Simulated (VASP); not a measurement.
# LaSi2Ru3: magnetic orders, part 2 of 3

Is LaSi2Ru3 a ferromagnet or an antiferromagnet at this level? The start is a cell from a database of measured crystal structures.

VASP 6.6.1, plane waves and PAW; the level of theory is named at each step.

So far. Step 2 (Magnetic order, 12 atoms, start order ferro): The largest moment at the end is 0.00 μB, and the moments of the cell sum to 0.00 μB.

## (3) Magnetic order, 12 atoms, start order antiferro

This step: PBE, spin-polarised, from moments of both signs; plane waves and PAW (La, Si, Ru_pv) (VASP 6.6.1).

INCAR reads:

```
SYSTEM = LaSi2Ru3
PREC = Normal
ENCUT = 350
EDIFF = 1E-06
NELM = 150
ISMEAR = -1
SIGMA = 0.1
LREAL = .FALSE.
ALGO = Normal
GGA = PE
NBANDS = 82
ISPIN = 2
MAGMOM = 0 0 0 0 0 0 1.5 1.5 1.5 -1.5 -1.5 -1.5
LASPH = .TRUE.
LMAXMIX = 6
AMIX = 0.2
BMIX = 1E-04
AMIX_MAG = 0.8
BMIX_MAG = 1E-04
LORBIT = 11
LWAVE = .FALSE.
LCHARG = .TRUE.
KPAR = 4
```

POSCAR reads:

```
LaSi2Ru3
1.0
    5.6760000000      0.0000000000      0.0000000000
   -2.8380000000      4.9155601919      0.0000000000
    0.0000000000      0.0000000000      7.1200000000
La Si Ru
2 4 6
Direct
    0.0000000000      0.0000000000      0.0000000000
    0.0000000000      0.0000000000      0.5000000000
    0.3333333333      0.6666666667      0.0000000000
    0.6666666667      0.3333333333      0.5000000000
    0.6666666667      0.3333333333      0.0000000000
    0.3333333333      0.6666666667      0.5000000000
    0.4800000000      0.9900000000      0.2500000000
    0.4900000000      0.4800000000      0.7500000000
    0.0100000000      0.4900000000      0.2500000000
    0.5200000000      0.0100000000      0.7500000000
    0.5100000000      0.5200000000      0.2500000000
    0.9900000000      0.5100000000      0.7500000000
```

KPOINTS reads:

```
Automatic mesh
0
Gamma
10 10 6
0 0 0
```

PAW data sets: La, Si and Ru_pv (PBE family, release 64).

Started as:

```bash
mpirun -np 4 vasp_std
```

The program printed:

```text
[... set-up lines as in an earlier step ...]
 entering main loop
       N       E                     dE             d eps       ncg     rms          rms(c)
DAV:   1     0.124696035243E+04    0.12470E+04   -0.46797E+04 90616   0.154E+03
DAV:   2     0.813122854896E+02   -0.11656E+04   -0.10845E+04 72220   0.433E+02
DAV:   3    -0.794704702957E+02   -0.16078E+03   -0.14064E+03 85576   0.146E+02
DAV:   4    -0.970764074181E+02   -0.17606E+02   -0.16411E+02118086   0.495E+01
DAV:   5    -0.983257818670E+02   -0.12494E+01   -0.12206E+01131730   0.131E+01    0.372E+01
DAV:   6    -0.947860119943E+02    0.35398E+01   -0.28922E+01102292   0.200E+01    0.161E+01
DAV:   7    -0.945904424591E+02    0.19557E+00   -0.32501E+00115542   0.835E+00    0.133E+01
DAV:   8    -0.944748184181E+02    0.11562E+00   -0.22641E+00103454   0.622E+00    0.513E+00
DAV:   9    -0.944138725284E+02    0.60946E-01   -0.97967E-01105414   0.484E+00    0.350E+00
DAV:  10    -0.943769956024E+02    0.36877E-01   -0.33105E-01114818   0.302E+00    0.163E+00
DAV:  11    -0.943733213345E+02    0.36743E-02   -0.73422E-02110630   0.103E+00    0.646E-01
DAV:  12    -0.943739577447E+02   -0.63641E-03   -0.98145E-03119328   0.462E-01    0.487E-01
DAV:  13    -0.943745367830E+02   -0.57904E-03   -0.62079E-03101520   0.304E-01    0.232E-01
DAV:  14    -0.943747650525E+02   -0.22827E-03   -0.20880E-03112128   0.280E-01    0.167E-01
DAV:  15    -0.943747368374E+02    0.28215E-04   -0.75714E-04102288   0.162E-01    0.887E-02
DAV:  16    -0.943747411210E+02   -0.42836E-05   -0.13072E-04124112   0.510E-02    0.368E-02
DAV:  17    -0.943747374107E+02    0.37104E-05   -0.22220E-05112184   0.229E-02    0.183E-02
DAV:  18    -0.943747347266E+02    0.26841E-05   -0.66203E-06 84072   0.155E-02    0.550E-03
DAV:  19    -0.943747342876E+02    0.43901E-06   -0.13480E-06 48368   0.823E-03
   1 F= -.94374734E+02 E0= -.94214465E+02  d E =-.320538E+00  mag=    -0.0000
```

The job ended after 13 min (4 MPI ranks of Intel Xeon 6975P-C (Granite Rapids), shared host; peak memory 8.6 GiB; 50 min of CPU time).

From OUTCAR (step 3):

```text
 Found    208 irreducible k-points:

   k-points           NKPTS =    208   k-points in BZ     NKDIM =    208   number of bands    NBANDS=     82

   NELECT =     122.0000    total number of electrons

 E-fermi :  10.5769

 spin component 1
 k-point     1 :       0.0000    0.0000    0.0000
  band No.  band energies     occupation
    ...
     58      10.1270      0.98900
     59      10.4709      0.74267
     60      10.4709      0.74266
     61      10.5070      0.66798
     62      10.5070      0.66797
     63      10.6241      0.38407
     64      10.9339      0.02739
     65      10.9339      0.02739
     66      11.2295      0.00146
     67      12.2722      0.00000
    ...

 k-point     2 :       0.1000   -0.0000    0.0000
  band No.  band energies     occupation
    ...
     57      10.0936      0.99210
     58      10.1421      0.98723
     59      10.2899      0.94634
     60      10.3790      0.87862
     61      10.5567      0.55022
     62      10.5826      0.48577
     63      10.6489      0.32741
     64      10.9062      0.03583
     65      10.9987      0.01451
     66      11.5691      0.00005
    ...

 k-point     3 :       0.0000    0.1000    0.0000
  band No.  band energies     occupation
    ...
     57      10.0936      0.99210
     58      10.1421      0.98723
     59      10.2899      0.94634
     60      10.3790      0.87862
     61      10.5567      0.55022
     62      10.5826      0.48577
     63      10.6489      0.32741
     64      10.9062      0.03583
     65      10.9987      0.01451
     66      11.5691      0.00005
    ...

 k-point     4 :      -0.1000    0.1000    0.0000
  band No.  band energies     occupation
    ...
     57      10.0936      0.99210
     58      10.1421      0.98723
     59      10.2899      0.94634
     60      10.3790      0.87861
     61      10.5567      0.55022
     62      10.5826      0.48577
     63      10.6489      0.32741
     64      10.9062      0.03583
     65      10.9987      0.01451
     66      11.5691      0.00005
    ...

  Total        3.0764775      3.0761819      4.5907262     -0.0000550      0.0000000      0.0000000
  in kB       24.8124090     24.8100244     37.0251282     -0.0004435      0.0000000      0.0000000
  external PRESSURE =      28.8825205 kB  Pullay stress =       0.0000000 kB

 POSITION                                       TOTAL-FORCE (eV/Angst)
 -----------------------------------------------------------------------------------
      0.00000      0.00000      0.00000         0.000000     -0.000000     -0.000000
      0.00000      0.00000      3.56000         0.000000     -0.000000     -0.000000
     -0.00000      3.27704      0.00000        -0.000005     -0.000014     -0.848930
      2.83800      1.63852      3.56000         0.000005      0.000014     -0.848930
      2.83800      1.63852      0.00000         0.000005      0.000014      0.848930
     -0.00000      3.27704      3.56000        -0.000005     -0.000014      0.848930
     -0.08514      4.86640      1.78000         0.006247      1.344631     -0.000000
      1.41900      2.35947      5.34000        -1.161399      0.677719     -0.000000
     -1.33386      2.40862      1.78000        -1.167650     -0.666928     -0.000000
      2.92314      0.04916      5.34000        -0.006247     -1.344631     -0.000000
      1.41900      2.55609      1.78000         1.161399     -0.677719     -0.000000
      4.17186      2.50694      5.34000         1.167650      0.666928     -0.000000
 -----------------------------------------------------------------------------------
    total drift:                                0.000000     -0.000000     -0.000000

  FREE ENERGIE OF THE ION-ELECTRON SYSTEM (eV)
  ---------------------------------------------------
  free  energy   TOTEN  =       -94.3747342876 eV

  energy  without entropy=      -94.0541960237  energy(sigma->0) =      -94.21446516

 magnetization (x)
# of ion       s       p       d       f       tot
--------------------------------------------------
    1        0.000   0.000   0.000   0.000   0.000
    2        0.000   0.000   0.000   0.000   0.000
    3       -0.000   0.000   0.000   0.000   0.000
    4        0.000  -0.000   0.000   0.000  -0.000
    5        0.000  -0.000   0.000   0.000  -0.000
    6       -0.000   0.000   0.000   0.000   0.000
    7        0.000   0.000  -0.000   0.000  -0.000
    8        0.000   0.000  -0.000   0.000   0.000
    9        0.000   0.000  -0.000   0.000  -0.000
   10       -0.000  -0.000   0.000   0.000   0.000
   11       -0.000  -0.000   0.000   0.000  -0.000
   12       -0.000  -0.000   0.000   0.000   0.000
--------------------------------------------------
tot          0.000   0.000   0.000   0.000   0.000

[... 8 parts as in an earlier step ...]

[... 6 further parts left out ...]
```

Numbers from this step:

| Item | Value |
| --- | --- |
| electronic cycles | 19 |

Force by atom:

```
atom  x (eV/Å)  y (eV/Å)  z (eV/Å)  size
 La1      0.00      0.00      0.00  0.00
 La2      0.00      0.00      0.00  0.00
 Si3      0.00      0.00     -0.85  0.85
 Si4      0.00      0.00     -0.85  0.85
 Si5      0.00      0.00      0.85  0.85
 Si6      0.00      0.00      0.85  0.85
 Ru7      0.01      1.34      0.00  1.34
 Ru8     -1.16      0.68      0.00  1.34
 Ru9     -1.17     -0.67      0.00  1.34
Ru10     -0.01     -1.34      0.00  1.34
Ru11      1.16     -0.68      0.00  1.34
Ru12      1.17      0.67      0.00  1.34
```

Valence density in the ac plane at fractional y = 0.000, with atoms of La and Ru within 0.2 Å of it. It is the smooth field of the valence electrons, not physical close to the nuclei.

Values in e/Å³, 20 rows by 16 columns, each cell a mean:
```
0.9 1.6 1.2 0.4 0.2 0.1 0.2 0.2 0.2 0.2 0.2 0.1 0.2 0.8 1.6 1.3
1.6 1.4 0.8 0.3 0.1 0.2 0.3 0.4 0.4 0.4 0.3 0.2 0.2 0.5 1.1 1.5
0.8 0.6 0.3 0.2 0.2 0.3 0.6 1.4 1.9 1.4 0.6 0.3 0.2 0.2 0.5 0.7
0.2 0.2 0.1 0.1 0.2 0.4 1.6 4.2 5.6 4.4 1.6 0.4 0.2 0.1 0.2 0.2
0.1 0.1 0.1 0.1 0.2 0.5 2.7 6.5 7.9 6.7 2.7 0.6 0.2 0.1 0.1 0.1
0.1 0.1 0.1 0.1 0.2 0.5 2.2 5.6 7.1 5.8 2.2 0.5 0.2 0.1 0.1 0.1
0.5 0.4 0.2 0.1 0.2 0.3 0.9 2.4 3.3 2.5 1.0 0.3 0.2 0.2 0.3 0.4
1.4 1.1 0.6 0.2 0.1 0.2 0.4 0.6 0.8 0.6 0.4 0.2 0.2 0.4 0.8 1.3
1.4 1.6 1.1 0.4 0.1 0.1 0.2 0.3 0.3 0.3 0.2 0.2 0.2 0.6 1.4 1.6
0.2 1.4 1.4 0.5 0.2 0.1 0.2 0.2 0.2 0.2 0.2 0.1 0.2 0.9 1.6 0.9
0.9 1.6 1.3 0.5 0.2 0.2 0.2 0.2 0.2 0.2 0.2 0.1 0.2 0.8 1.6 1.3
1.6 1.4 0.8 0.3 0.2 0.2 0.3 0.4 0.4 0.3 0.2 0.1 0.2 0.5 1.1 1.5
0.8 0.6 0.3 0.2 0.2 0.4 0.9 1.7 1.7 1.0 0.4 0.2 0.1 0.2 0.4 0.7
0.2 0.2 0.1 0.2 0.3 0.7 2.9 5.2 5.3 3.1 0.8 0.3 0.1 0.1 0.1 0.2
0.1 0.1 0.1 0.2 0.3 1.2 4.6 7.6 7.7 4.9 1.3 0.3 0.2 0.1 0.1 0.1
0.1 0.1 0.1 0.2 0.3 1.0 3.9 6.7 6.8 4.1 1.1 0.3 0.2 0.1 0.1 0.1
0.5 0.4 0.2 0.2 0.2 0.5 1.6 3.0 3.1 1.7 0.5 0.2 0.1 0.2 0.3 0.4
1.4 1.1 0.6 0.2 0.2 0.3 0.5 0.7 0.7 0.5 0.3 0.2 0.2 0.3 0.8 1.2
1.4 1.6 1.1 0.4 0.2 0.2 0.2 0.3 0.3 0.2 0.2 0.1 0.2 0.6 1.4 1.6
0.2 1.4 1.4 0.5 0.2 0.1 0.2 0.2 0.2 0.2 0.2 0.1 0.2 0.9 1.6 0.9
```
Columns run along a (5.7 Å), rows up along c (7.1 Å). Atoms in or near the plane, at fractional coordinates: La at (0.00, 0.00), La at (0.00, 0.50), Ru at (0.48, 0.25), Ru at (0.52, 0.75).

The largest moment at the end is 0.00 μB, and the moments of the cell sum to 0.00 μB.

## (4) Magnetic order, 24 atoms, start order antiferro q=(1/2,0,0)

System of this step: LaSi2Ru3. Symmetry: P6_3/m, No. 176, hexagonal system. Conventional cell: a = 5.676 Å, b = 5.676 Å, c = 7.120 Å, α = 90.00°, β = 90.00°, γ = 120.00°. Nearest to La lie 6 Si at 3.28 Å and 12 Ru at 3.28 to 3.42 Å and 2 La at 3.56 Å. Nearest to Si lie 6 Ru at 2.39 to 2.45 Å and 3 La at 3.28 Å and 3 Si at 3.28 Å. Ru has 4 Si at 2.39 to 2.45 Å and 4 Ru at 2.76 to 2.93 Å and 4 La at 3.28 to 3.42 Å nearest. Nearest to Ru lie 4 Si at 2.39 to 2.45 Å and 4 Ru at 2.76 to 2.93 Å and 4 La at 3.28 to 3.42 Å. Nearest to Ru lie 4 Si at 2.39 to 2.45 Å and 4 Ru at 2.76 to 2.93 Å and 4 La at 3.28 to 3.42 Å. Farther neighbours are not listed.

INCAR reads:

```
SYSTEM = LaSi2Ru3
PREC = Normal
ENCUT = 350
EDIFF = 1E-06
NELM = 150
ISMEAR = -1
SIGMA = 0.1
LREAL = Auto
ALGO = Normal
GGA = PE
NBANDS = 164
ISPIN = 2
MAGMOM = 0 0 0 0 0 0 0 0 0 0 0 0 1.5 -1.5 1.5 -1.5 1.5 -1.5 1.5 -1.5 -1.5 1.5 -1.5 1.5
LASPH = .TRUE.
LMAXMIX = 6
AMIX = 0.2
BMIX = 1E-04
AMIX_MAG = 0.8
BMIX_MAG = 1E-04
LORBIT = 11
LWAVE = .FALSE.
LCHARG = .FALSE.
KPAR = 4
```

POSCAR reads:

```
LaSi2Ru3
1.0
   11.3520000000      0.0000000000      0.0000000000
   -2.8380000000      4.9155601919      0.0000000000
    0.0000000000      0.0000000000      7.1200000000
La Si Ru
4 8 12
Direct
    0.0000000000      0.0000000000      0.0000000000
    0.5000000000      0.0000000000      0.0000000000
    0.0000000000      0.0000000000      0.5000000000
    0.5000000000      0.0000000000      0.5000000000
    0.1666666666      0.6666666667      0.0000000000
    0.6666666666      0.6666666667      0.0000000000
    0.3333333334      0.3333333333      0.5000000000
    0.8333333333      0.3333333333      0.5000000000
    0.3333333334      0.3333333333      0.0000000000
    0.8333333333      0.3333333333      0.0000000000
    0.1666666666      0.6666666667      0.5000000000
    0.6666666666      0.6666666667      0.5000000000
    0.2400000000      0.9900000000      0.2500000000
    0.7400000000      0.9900000000      0.2500000000
    0.2450000000      0.4800000000      0.7500000000
    0.7450000000      0.4800000000      0.7500000000
    0.0050000000      0.4900000000      0.2500000000
    0.5050000000      0.4900000000      0.2500000000
    0.2600000000      0.0100000000      0.7500000000
    0.7600000000      0.0100000000      0.7500000000
    0.2550000000      0.5200000000      0.2500000000
    0.7550000000      0.5200000000      0.2500000000
    0.4950000000      0.5100000000      0.7500000000
    0.9950000000      0.5100000000      0.7500000000
```

KPOINTS reads:

```
Automatic mesh
0
Gamma
5 10 6
0 0 0
```

Started as:

```bash
mpirun -np 4 vasp_std
```

The program printed:

```text
[banner, memory and clock lines left out]
running    4 mpi-ranks, on    1 nodes
[...]
LDA part: xc-table for (Slater+PW92), standard interpolation
 POSCAR, INCAR and KPOINTS ok, starting setup
[...]
entering main loop
       N       E                     dE             d eps       ncg     rms          rms(c)
DAV:   1     0.311313590044E+04    0.31131E+04   -0.81873E+04 86304   0.154E+03
DAV:   2     0.368034821657E+03   -0.27451E+04   -0.25474E+04 72760   0.493E+02
DAV:   3    -0.876043436356E+02   -0.45564E+03   -0.38888E+03 70376   0.184E+02
DAV:   4    -0.185064911512E+03   -0.97461E+02   -0.84309E+02108576   0.722E+01
[...]
DAV:  10    -0.188835548203E+03    0.14267E-01   -0.11135E+00111624   0.448E+00    0.317E+00
DAV:  11    -0.188781557278E+03    0.53991E-01   -0.36661E-01108656   0.260E+00    0.164E+00
DAV:  12    -0.188774794895E+03    0.67624E-02   -0.94056E-02114024   0.122E+00    0.929E-01
```

The job ended after 26 min (4 MPI ranks).

The run was stopped at its time limit, and its numbers are not used.

(Part 2 of 3 ends here.)

[Lines on the potential files, build, host, timing and source positions are cut from VASP's logs without a mark.]

[Logs are printed without paths, hosts, clocks, repeated set-up lines and the standing remarks that a program may print on its own settings, such as how far it seeks lower states.]

[Hosts, paths, dates, database ids (printed as entryN), source tags and the programs' standing remarks are cut or masked in the printed files.]

[Runs that stopped without an error message from VASP are left out.]

[In band tables of VASP the shares of atoms and orbitals are scaled to a sum of 1 inside the atoms' spheres.]
